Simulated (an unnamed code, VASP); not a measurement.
**GaP: VASP beside the unnamed code**

Aim: how closely do two programs agree when they are given the same cell, functional and k mesh? The cell is taken from a series of runs on this material, whose earlier steps may have relaxed, scaled, displaced or heated it; both programs get it as it stands.

Calculated with the unnamed code; plane waves, with VASP 6.6.1 beside it; PBE.

## 1. Starting point

It takes space group I-4m2 (No. 119, tetragonal). Conventional cell: a = 3.854 Å, b = 3.854 Å, c = 5.560 Å, α = 90.00°, β = 90.00°, γ = 90.00°. Ga has 4 P at 2.38 Å nearest. Nearest to P lie 4 Ga at 2.38 Å. Farther neighbours are not listed.

## 2. VASP: single point, PBE, pair 1

With cell and atoms fixed, the geometry can't cause a difference; cores, projectors, grids and the points listed under the comparison can.

Lines of VASP's logs that name or quote its potential files are left out.

Input file INCAR:

```
SYSTEM = GaP
PREC = Accurate
ENCUT = 400
EDIFF = 1E-06
NELM = 120
ISMEAR = 0
SIGMA = 0.01
LREAL = .FALSE.
ALGO = Normal
GGA = PE
NBANDS = 15
LORBIT = 11
LWAVE = .FALSE.
LCHARG = .FALSE.
ISIF = 2
LASPH = .TRUE.
GGA_COMPAT = .FALSE.
EFERMI = MIDGAP
```

Input file POSCAR:

```
GaP
1.0
    0.0000000000      2.7252500000      2.7797550000
    2.7252500000      0.0000000000      2.7797550000
    2.7252500000      2.7252500000      0.0000000000
Ga P
1 1
Direct
    0.0000000000      0.0000000000      0.0000000000
    0.7500000000      0.7500000000      0.7500000000
```

Input file KPOINTS:

```
Automatic mesh
0
Gamma
8 8 8
0 0 0
```

PAW data sets: Ga_d and P (PBE family, release 64).

Run with:

```console
$ mpirun -np 1 vasp_std
```

Numbers of over 12 decimals in the logs are rounded to 6 here.

The program printed:

```text
[banner, memory and clock lines left out]
running    1 mpi-ranks, on    1 nodes
 distrk:  each k-point on    1 cores,    1 groups
 distr:  one band on    1 cores,    1 groups

 POSCAR found type information on POSCAR GaP
 POSCAR found :  2 types and       2 ions
 LDA part: xc-table for (Slater+PW92), standard interpolation
 POSCAR, INCAR and KPOINTS ok, starting setup
 FFT: planning ... GRIDC
 FFT: planning ... GRID_SOFT
 FFT: planning ... GRID
 WAVECAR not read
 entering main loop
       N       E                     dE             d eps       ncg     rms          rms(c)
DAV:   1     0.717020469194E+02    0.71702E+02   -0.80379E+03  1818   0.148E+03
DAV:   2    -0.396655442405E+01   -0.75669E+02   -0.72574E+02  1987   0.282E+02
DAV:   3    -0.929666571132E+01   -0.53301E+01   -0.53134E+01  2225   0.628E+01
DAV:   4    -0.938270378777E+01   -0.86038E-01   -0.86021E-01  2229   0.882E+00
DAV:   5    -0.938440604692E+01   -0.17023E-02   -0.17020E-02  2292   0.105E+00    0.415E+00
DAV:   6    -0.914520245770E+01    0.23920E+00   -0.40077E-01  2753   0.109E+01    0.274E+00
DAV:   7    -0.911983964014E+01    0.25363E-01   -0.96227E-02  2381   0.210E+00    0.110E+00
DAV:   8    -0.912018955043E+01   -0.34991E-03   -0.13564E-02  2185   0.148E+00    0.174E-01
DAV:   9    -0.912058650283E+01   -0.39695E-03   -0.14102E-03  2302   0.557E-01    0.865E-02
DAV:  10    -0.912065560730E+01   -0.69104E-04   -0.11239E-04  2715   0.109E-01    0.420E-02
DAV:  11    -0.912072891587E+01   -0.73309E-04   -0.10343E-04  2078   0.875E-02    0.534E-03
DAV:  12    -0.912072850963E+01    0.40625E-06   -0.31123E-06  2217   0.236E-02
   1 F= -.91207285E+01 E0= -.91207285E+01  d E =0.000000E+00
```

Hardware: 1 MPI rank of Intel Xeon at 2.80GHz (Skylake/Cascade Lake), shared host.

Parts of OUTCAR (step 2):

```text
ion  position               nearest neighbor table
   1  0.000  0.000  0.000-   2 2.38   2 2.38   2 2.38   2 2.38
   2  0.750  0.750  0.750-   1 2.38   1 2.38   1 2.38   1 2.38

  LATTYP: Found a body centered tetragonal cell.
 ALAT       =     3.8540855109
 C/A-ratio  =     1.4424978336

 Subroutine GETGRP returns: Found  8 space group operations
 (whereof  8 operations were pure point group operations)

The static configuration has the point symmetry D_2d.

 Found     59 irreducible k-points:

   k-points           NKPTS =     59   k-points in BZ     NKDIM =     59   number of bands    NBANDS=     15

   dimension x,y,z NGX =    28 NGY =   28 NGZ =   28
   dimension x,y,z NGXF=    56 NGYF=   56 NGZF=   56

   ENCUT  =  400.0 eV  29.40 Ry    5.42 a.u.   6.35  6.35  6.29*2*pi/ulx,y,z

   NELECT =      18.0000    total number of electrons

 k-points in reciprocal lattice and weights: Automatic mesh
   0.00000000  0.00000000  0.00000000       0.002
   0.12500000 -0.00000000  0.00000000       0.016
   0.25000000 -0.00000000  0.00000000       0.016
   0.37500000 -0.00000000  0.00000000       0.016
   0.50000000 -0.00000000  0.00000000       0.008
   0.12500000  0.12500000  0.00000000       0.004
   0.25000000  0.12500000  0.00000000       0.016
   0.37500000  0.12500000  0.00000000       0.016
   0.50000000  0.12500000  0.00000000       0.016
[...]
-0.37500000  0.12500000  0.50000000       0.008
  -0.25000000  0.25000000  0.50000000       0.004

 average (electrostatic) potential at core
       1 -65.5616       2 -83.5904

 E-fermi :   5.2730

 k-point     1 :       0.0000    0.0000    0.0000
  band No.  band energies     occupation
    ...
      5      -9.9702      2.00000
      6      -7.8917      2.00000
      7       4.3768      2.00000
      8       4.4898      2.00000
      9       4.4898      2.00000
     10       6.1114      0.00000
     11       8.3342      0.00000
     12       8.3342      0.00000
     13       8.3782      0.00000
     14      13.1699      0.00000
    ...

 k-point     2 :       0.1250   -0.0000    0.0000
  band No.  band energies     occupation
    ...
      5      -9.9702      2.00000
      6      -7.6946      2.00000
      7       2.8252      2.00000
      8       4.1852      2.00000
      9       4.2758      2.00000
     10       6.7902      0.00000
     11       8.6797      0.00000
     12       8.6822      0.00000
     13       8.8979      0.00000
     14      13.4522      0.00000
    ...

 k-point     3 :       0.2500   -0.0000    0.0000
  band No.  band energies     occupation
    ...
      5      -9.9685      2.00000
      6      -7.1362      2.00000
      7       0.6206      2.00000
      8       3.7472      2.00000
      9       3.8710      2.00000
     10       6.5348      0.00000
     11       9.1630      0.00000
     12       9.2136      0.00000
     13      10.7051      0.00000
     14      13.3591      0.00000
    ...

  Total        0.2759720      0.2759720     -0.1107976      0.0000000      0.0000000      0.0000000
  in kB       10.7084450     10.7084450     -4.2992412      0.0000000      0.0000000      0.0000000
  external PRESSURE =       5.7058830 kB  Pullay stress =       0.0000000 kB

  energy-cutoff  :      400.00
  volume of cell :       41.29
      direct lattice vectors                 reciprocal lattice vectors
     0.000000000  2.725250000  2.779755000    -0.183469406  0.183469406  0.179871967
     2.725250000  0.000000000  2.779755000     0.183469406 -0.183469406  0.179871967
     2.725250000  2.725250000  0.000000000     0.183469406  0.183469406 -0.179871967

 POSITION                                       TOTAL-FORCE (eV/Angst)
 -----------------------------------------------------------------------------------
      0.00000      0.00000      0.00000         0.000000      0.000000      0.000000
      4.08788      4.08788      4.16963         0.000000     -0.000000     -0.000000
 -----------------------------------------------------------------------------------
    total drift:                               -0.000001     -0.000001     -0.000001

  FREE ENERGIE OF THE ION-ELECTRON SYSTEM (eV)
  ---------------------------------------------------
  free  energy   TOTEN  =        -9.1207285096 eV

  energy  without entropy=       -9.1207285096  energy(sigma->0) =       -9.12072851

 total charge
# of ion       s       p       d       tot
------------------------------------------
    1        0.860   0.827  10.008  11.695
    2        1.022   1.512   0.000   2.534
--------------------------------------------------
tot          1.882   2.339  10.008  14.229

[... 3 further parts left out ...]
```

The run ends at a pressure of 0.57 GPa.

## 3. The unnamed code: single point, PBE, pair 1

The unnamed code runs on its default PAW (the set named soft_2) files.

The same cell, functional and mesh now go to the unnamed code, which takes its cutoff from its data sets.

Input file input.yaml:

```yaml
crystal:
  lattice:
    - [0.0, 2.72525, 2.779755]
    - [2.72525, 0.0, 2.779755]
    - [2.72525, 2.72525, 0.0]
  atoms:
    - { symbol: Ga, position: [0.0, 0.0, 0.0] }
    - { symbol: P, position: [0.75, 0.75, 0.75] }
kpoints:
  mp_grid: { grid: [8, 8, 8] }
scf:
  occupations: { method: fixed }
hamiltonian:
  xc: pbe
  pseudopotentials: { kind: paw }
output:
  optics:
    e_range: [0, 14]
    de: 0.05
    sigma: 0.1
    nscf_kmesh: { grid: [8, 8, 8] }
    bands: { spectra_wanted_up_to: 14 }
```

Run with:

```console
$ dft run input.yaml --threads 4 --pin off --max-ram 8192MiB --backend cpu --events-out ev --progress --plain --runs-dir out
```

The program printed:

```text
Engine: dft, x86_64-unknown-linux-gnu
Pseudopotentials: kind: paw
Pseudopotential: Ga, paw, valence charge 13, recommended cutoff 420 eV (normal), Ga.paw
Pseudopotential: P, paw, valence charge 5, recommended cutoff 420 eV (normal), P.paw
Functional definition: PBE
  parameter kappa = 0.804
  parameter beta = 0.066725
  exchange = pbe_x(kappa = kappa, mu = beta*pi^2/3)
  correlation = pbe_c(beta = beta)
Crystal: 2 atoms, lattice volume = 41.290 Å³
Basis set: ecut = 420 eV, 821 PW (Γ)
Bands: 13, of which v1, the nominal top of the filled ones, is band 9 counted from 1 (8 counted from 0)
Symmetry: 8 space group operations
Space group: I-4m2 (ITA 119), of the structure as read, at distance tolerance 3.5e-5 Å
k-points: 59 of 512 (time reversal used)
Non-local potential: Ga, projectors of the file, l = 0: 2, l = 1: 2, l = 2: 3, l = 3: 1
Non-local potential: P, projectors of the file, l = 0: 2, l = 1: 2, l = 2: 2
PAW form: soft (Blöchl's): semilocal exchange-correlation on the pseudo side does not see the compensation charge
PAW one-centre angular grid: Ga, 590 points (default); XC on 64 Gauss nodes
PAW one-centre angular grid: P, 110 points (default); XC on 64 Gauss nodes
Initial density: superposition of atomic densities (neutral atoms: chi_scale 0, normalization atom), corrected by the library's trained network
Initial wavefunctions: pseudopotential atomic-orbital guess
Functional: x = pbe(κ = 0.804, μ = 0.219515), c = pbe(β = 0.066725)
SCF iter   1: F=—  HF=-4539.554678 eV  |F-HF|=—  |Δ(HF+E_count)|=         —  Δρ=1.54e-3  dr2=1.36e-3  ethr=1.77e-3  ⟨swp⟩=5.0  Hψ=4045  notcnv=0  defer=110
preconditioner: auto → none  [insulator: Δε(μ)=1.559 eV  Ē_g=15.427 eV  n_scr=14 (ndim 8)  ℏωp=24.5 eV  f_vac=0.014  ε∞_Penn≈3.5]
SCF iter   2: F=—  HF=-4539.553842 eV  |F-HF|=—  |Δ(HF+E_count)|=   8.36e-4  Δρ=1.19e-3  dr2=4.19e-4  ethr=7.54e-6  ⟨swp⟩=2.9  Hψ=2008  notcnv=0  defer=118
SCF iter   3: F=—  HF=-4539.553676 eV  |F-HF|=—  |Δ(HF+E_count)|=   1.67e-4  Δρ=3.71e-4  dr2=5.03e-5  ethr=2.33e-6  ⟨swp⟩=2.0  Hψ=1417  notcnv=0  defer=117
SCF iter   4: F=—  HF=-4539.553723 eV  |F-HF|=—  |Δ(HF+E_count)|=   4.71e-5  Δρ=1.08e-4  dr2=3.53e-6  ethr=2.80e-7  ⟨swp⟩=2.8  Hψ=1388  notcnv=0  defer=111
SCF iter   5: F=—  HF=-4539.553724 eV  |F-HF|=—  |Δ(HF+E_count)|=   8.34e-7  Δρ=2.89e-5  dr2=3.34e-7  ethr=1.96e-8  ⟨swp⟩=2.0  Hψ=1288  notcnv=0  defer=103
SCF iter   6: F=—  HF=-4539.553725 eV  |F-HF|=—  |Δ(HF+E_count)|=   9.59e-7  Δρ=9.63e-6  dr2=2.33e-8  ethr=1.85e-9  ⟨swp⟩=2.0  Hψ=1298  notcnv=0  defer=104
SCF iter   7: F=—  HF=-4539.553725 eV  |F-HF|=—  |Δ(HF+E_count)|=   3.32e-8  Δρ=2.39e-6  dr2=1.12e-9  ethr=1.29e-10  ⟨swp⟩=2.1  Hψ=1278  notcnv=0  defer=104
SCF iter   8: F=—  HF=-4539.553725 eV  |F-HF|=—  |Δ(HF+E_count)|=  6.88e-10  Δρ=5.18e-7  dr2=5.84e-11  ethr=6.24e-12  ⟨swp⟩=2.0  Hψ=1285  notcnv=0  defer=103
SCF iter   9: F=-4539.553725 eV  HF=-4539.553725 eV  |F-HF|=4.55e-12  |Δ(HF+E_count)|=  2.46e-11  Δρ=1.60e-7  dr2=5.05e-12  ethr=1.00e-12  ⟨swp⟩=6.2  Hψ=3786  notcnv=0
SCF 1 converged in 9 iterations: F = -4539.553725 eV  dr2 = 5.05e-12
  greatest PAW one-centre occupation: 0.994 electrons in one spin orbital (limit 2), on the Ga atom at site 0 (counted from 0), in its partial waves of l = 2
NSCF: frozen V_eff on 59 k-points
NSCF: frozen V_eff on 1 k-points
[...]
output.optics: what the bands over the 24 summed would add to eps1, eps2 and the energy-loss function is held between a lower and an upper bound (7 Lanczos steps). eps1, eps2 and their loss function (loss_summed_bands) are given on every row as the summed bands alone make them. Along an axis, on a row where the two bounds hold the loss function to about 1 % of the greater of itself and 0.5 % of |1/eps|, its cell (loss_completed) is given, with the completed eps1 and eps2 that it is formed of (a cell that is left empty reads nan in the table and null in the record). The two bounds hold it so along every axis on all 281 rows up to 14.000 eV. [rest of the remark cut]
SCF converged after 9 iterations
Free energy (F): -4539.553725 eV
Harris-Foulkes:  -4539.553725 eV  (|F-HF|=4.55e-12)
Internal energy: -4539.553725 eV  (E = F + TS)
E sigma→0 (E₀):  -4539.553725 eV
Fermi energy:    6.875787 eV
--- Per-component energies (eV) ---
  E_band       = -61.843572
  E_kinetic    = 185.694784
  E_local      = -2213.598416  (includes V_loc(G=0)·N_el)
  E_nonlocal   = 458.831338
  E_hartree    = 1022.540809
  E_xc         = -130.467679
  E_vxc        = -118.617248  (∫ρ·V_xc dr)
  E_paw        = -2558.493151  (= ΣΔE_a)
  E_vpaw       = -419.235414  (= ΣTr[D̂ρ^β])
  E_aug_tail   = -0.000101  (compensation charges beyond the density's cutoff)
  E_ewald      = -1304.061307
  E_smearing   = -0.000000  (= −TS)
  E_closure    = -0.000000  (closes the sum)
  Σ components = -4539.553725   (vs F -4539.553725, Δ=0.00e0)
--- Band table (eV; the first three rows and the last of 59) ---
  k-point 0: bands = [... 5 lower, -5.5060, 6.7624, 6.8758, 6.8758, 8.5001, 10.7162, 10.7162, 10.7596]
  k-point 1: bands = [... 5 lower, -5.3089, 5.2117, 6.5709, 6.6617, 9.1779, 11.0609, 11.0633, 11.2792]
  k-point 2: bands = [... 5 lower, -4.7505, 3.0066, 6.1327, 6.2567, 8.9221, 11.5425, 11.5933, 13.0859]
  k-point 58: bands = [... 5 lower, -2.6885, 0.0923, 4.3140, 4.3140, 8.6249, 8.8039, 17.2737, 17.2737]
```

Run time: 6.3 s. Hardware: 4 threads of Intel Xeon at 2.60GHz (Ice Lake), shared host; peak memory 0.66 GiB.

Reading the cycles: dr2 is the Hartree energy of the density residual (eV), the measure of convergence; HF is the Harris–Foulkes estimate of the energy, which meets the free energy F at convergence.

## 4. Comparison

Known differences besides the potentials themselves: fixed occupations in the unnamed code, narrow Gaussian smearing in VASP; the cutoff is 420 eV in the unnamed code and 400 eV in VASP. Total energies have different zeros and are not compared.

Compared:

```csv
quantity,unnamed code,VASP,difference
gap on the k mesh (eV),1.568,1.566,+0.002
```

A gap on the mesh is an upper bound, since the band edges may lie between its points.

## 5. The unnamed code: single point, PBE, pair 2

A single point takes one fixed geometry, so differences don't come from the geometry; what else differs is listed under the comparison. The cell compared in this pair holds 41.70 Å³, against 41.29 Å³ for the pair before.

The cell is taken from a series of runs on this material, whose earlier steps may have relaxed, scaled, displaced or heated it; both programs get it as it stands.

Edit input.yaml of step 3 so:

```diff
@@ -2,4 +2,4 @@
   lattice:
-    - [0.0, 2.72525, 2.779755]
-    - [2.72525, 0.0, 2.779755]
+    - [0.0, 2.72525, 2.8070075]
+    - [2.72525, 0.0, 2.8070075]
     - [2.72525, 2.72525, 0.0]
```

The program printed:

```text
[...]
Crystal: 2 atoms, lattice volume = 41.695 Å³
Basis set: ecut = 420 eV, 837 PW (Γ)
Bands: 13, of which v1, the nominal top of the filled ones, is band 9 counted from 1 (8 counted from 0)
[... 1 set-up line as in the run before ...]
[...]
k-points: 59 of 512 (time reversal used)
[...]
Fermi energy:    6.774814 eV
[...]
--- Band table (eV; the first three rows and the last of 59) ---
  k-point 0: bands = [... 5 lower, -5.5538, 6.6042, 6.7748, 6.7748, 8.2963, 10.5938, 10.5938, 10.6592]
  k-point 1: bands = [... 5 lower, -5.3593, 5.0905, 6.4330, 6.5681, 9.0008, 10.9270, 10.9360, 11.1609]
  k-point 2: bands = [... 5 lower, -4.8082, 2.9072, 5.9918, 6.1766, 8.7625, 11.4058, 11.4799, 12.9191]
  k-point 58: bands = [... 5 lower, -2.8073, -0.0225, 4.2715, 4.2715, 8.5691, 8.7524, 17.0820, 17.0820]
[key lines of the parts left out:]
SCF converged after 9 iterations
Free energy (F): -4539.551659 eV
```

Run time: 6.7 s. Hardware: 4 threads of Intel Xeon at 2.60GHz (Ice Lake), shared host; peak memory 0.66 GiB.

Between step 4 and this run (cell volume +1.0 %) the value for the gap on the k-mesh moves from 1.57 to 1.51.

## 6. VASP: single point, PBE, pair 2

The same cell, functional and mesh now go to VASP, with its own data sets.

INCAR is that of step 2.

Input file POSCAR:

```
GaP
1.0
    0.0000000000      2.7252500000      2.8070075000
    2.7252500000      0.0000000000      2.8070075000
    2.7252500000      2.7252500000      0.0000000000
Ga P
1 1
Direct
    0.0000000000      0.0000000000      0.0000000000
    0.7500000000      0.7500000000      0.7500000000
```

KPOINTS is that of step 2.

Run with:

```console
$ mpirun -np 1 vasp_std
```

The program printed:

```text
[... set-up lines as in an earlier step ...]
 entering main loop
       N       E                     dE             d eps       ncg     rms          rms(c)
DAV:   1     0.719082475386E+02    0.71908E+02   -0.80075E+03  1849   0.147E+03
DAV:   2    -0.381491968975E+01   -0.75723E+02   -0.72567E+02  2015   0.281E+02
DAV:   3    -0.928622672956E+01   -0.54713E+01   -0.54537E+01  2176   0.641E+01
DAV:   4    -0.937811891318E+01   -0.91892E-01   -0.91864E-01  2307   0.892E+00
[...]
DAV:  10    -0.911854430513E+01   -0.70643E-04   -0.11397E-04  2736   0.108E-01    0.436E-02
DAV:  11    -0.911861832967E+01   -0.74025E-04   -0.10544E-04  2078   0.895E-02    0.562E-03
DAV:  12    -0.911861788811E+01    0.44156E-06   -0.32514E-06  2218   0.244E-02
   1 F= -.91186179E+01 E0= -.91186179E+01  d E =0.000000E+00
```

Parts of OUTCAR (step 6):

```text
  Total        0.1444050      0.1444050     -0.4463670      0.0000000     -0.0000000      0.0000000
  in kB        5.5488962      5.5488962    -17.1520635      0.0000000     -0.0000000      0.0000000
  external PRESSURE =      -2.0180904 kB  Pullay stress =       0.0000000 kB

 POSITION                                       TOTAL-FORCE (eV/Angst)
 -----------------------------------------------------------------------------------
      0.00000      0.00000      0.00000        -0.000000     -0.000000     -0.000000
      4.08788      4.08788      4.21051         0.000000      0.000000      0.000000
 -----------------------------------------------------------------------------------
    total drift:                               -0.000001     -0.000001     -0.000001

  FREE ENERGIE OF THE ION-ELECTRON SYSTEM (eV)
  ---------------------------------------------------
  free  energy   TOTEN  =        -9.1186178881 eV

  energy  without entropy=       -9.1186178881  energy(sigma->0) =       -9.11861789

[... 1 part as in an earlier step ...]

[... 2 further parts left out ...]
[key lines of the parts left out:]
E-fermi :   5.1659
```

The run ends at a pressure of -0.20 GPa.

## 7. Differences

The two programs side by side:

```csv
quantity,unnamed code,VASP,difference
gap on the k mesh (eV),1.510,1.508,+0.002
```

A gap on the mesh is an upper bound, since the band edges may lie between its points.

## 8. Summary of results

- difference in gap on the k mesh (single point, PBE, pair 1): 0.0017 eV
- difference in gap on the k mesh (single point, PBE, pair 2): 0.0019 eV

What this shows: The difference in gap on the k mesh is 0.0019 eV (single point, PBE, pair 2), within the 0.08 eV picked in this series as the mark of a large difference. Such differences can come from data sets, numerical settings and the points named under the comparisons, not from the functional's error against experiment.

[Lines on the potential files, build, host, timing and source positions are cut from VASP's logs without a mark.]

[Logs are printed without paths, hosts, clocks, repeated set-up lines and the standing remarks that a program may print on its own settings, such as how far it seeks lower states.]

[Hosts, paths, dates, database ids (printed as entryN), source tags and the programs' standing remarks are cut or masked in the printed files.]

[VASP runs that did not converge can be left out without a line of their own.]
